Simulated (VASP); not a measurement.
Cost and result of VASP (PAW) for the lattice constant a of Cu (fcc). Static lattice. The cost counts the five points of the equation of state, each on the mesh and cut-off of its row, so the ratios hold those differences too. With PBE it took about 60 core-seconds. The timings are rough (shared machines, no repeats); factors under 2 mean little. SCAN's energies scatter about their fit by 0.16 meV/atom, the other levels' by less than 0.01, so SCAN's lattice constant is good to about two decimals only, and any smaller difference from another level shouldn't be read as a ranking.

Measured: 3.595 Å at 0 K (as given by Gábor I. Csonka et al., Physical Review B (2009), arXiv:0903.4037; low-temperature or extrapolated to 0 K; zero-point anharmonic expansion removed).

```tsv
level	k-mesh	cut-off (eV)	lattice constant a (Å)	error (%)	cost over PBE
PBEsol	17×17×17	520	3.568	-0.8	within a factor of 2
PBE	17×17×17	520	3.633	+1.1	reference
LDA	18×18×18	520	3.525	-1.9	within a factor of 2
r2SCAN	17×17×17	520	3.581	-0.4	about 6 times
SCAN	17×17×17	520	?	?	?
```

Q: What belongs in the gaps?

A: 
- SCAN, lattice constant a (Å): 3.567
- SCAN, error (%): -0.8
- SCAN, cost over PBE: about 7 times

Left out are levels that failed, ran on another kind of processor or have no fit band path; at most nine are shown.

The compound is Cu in the fcc structure.
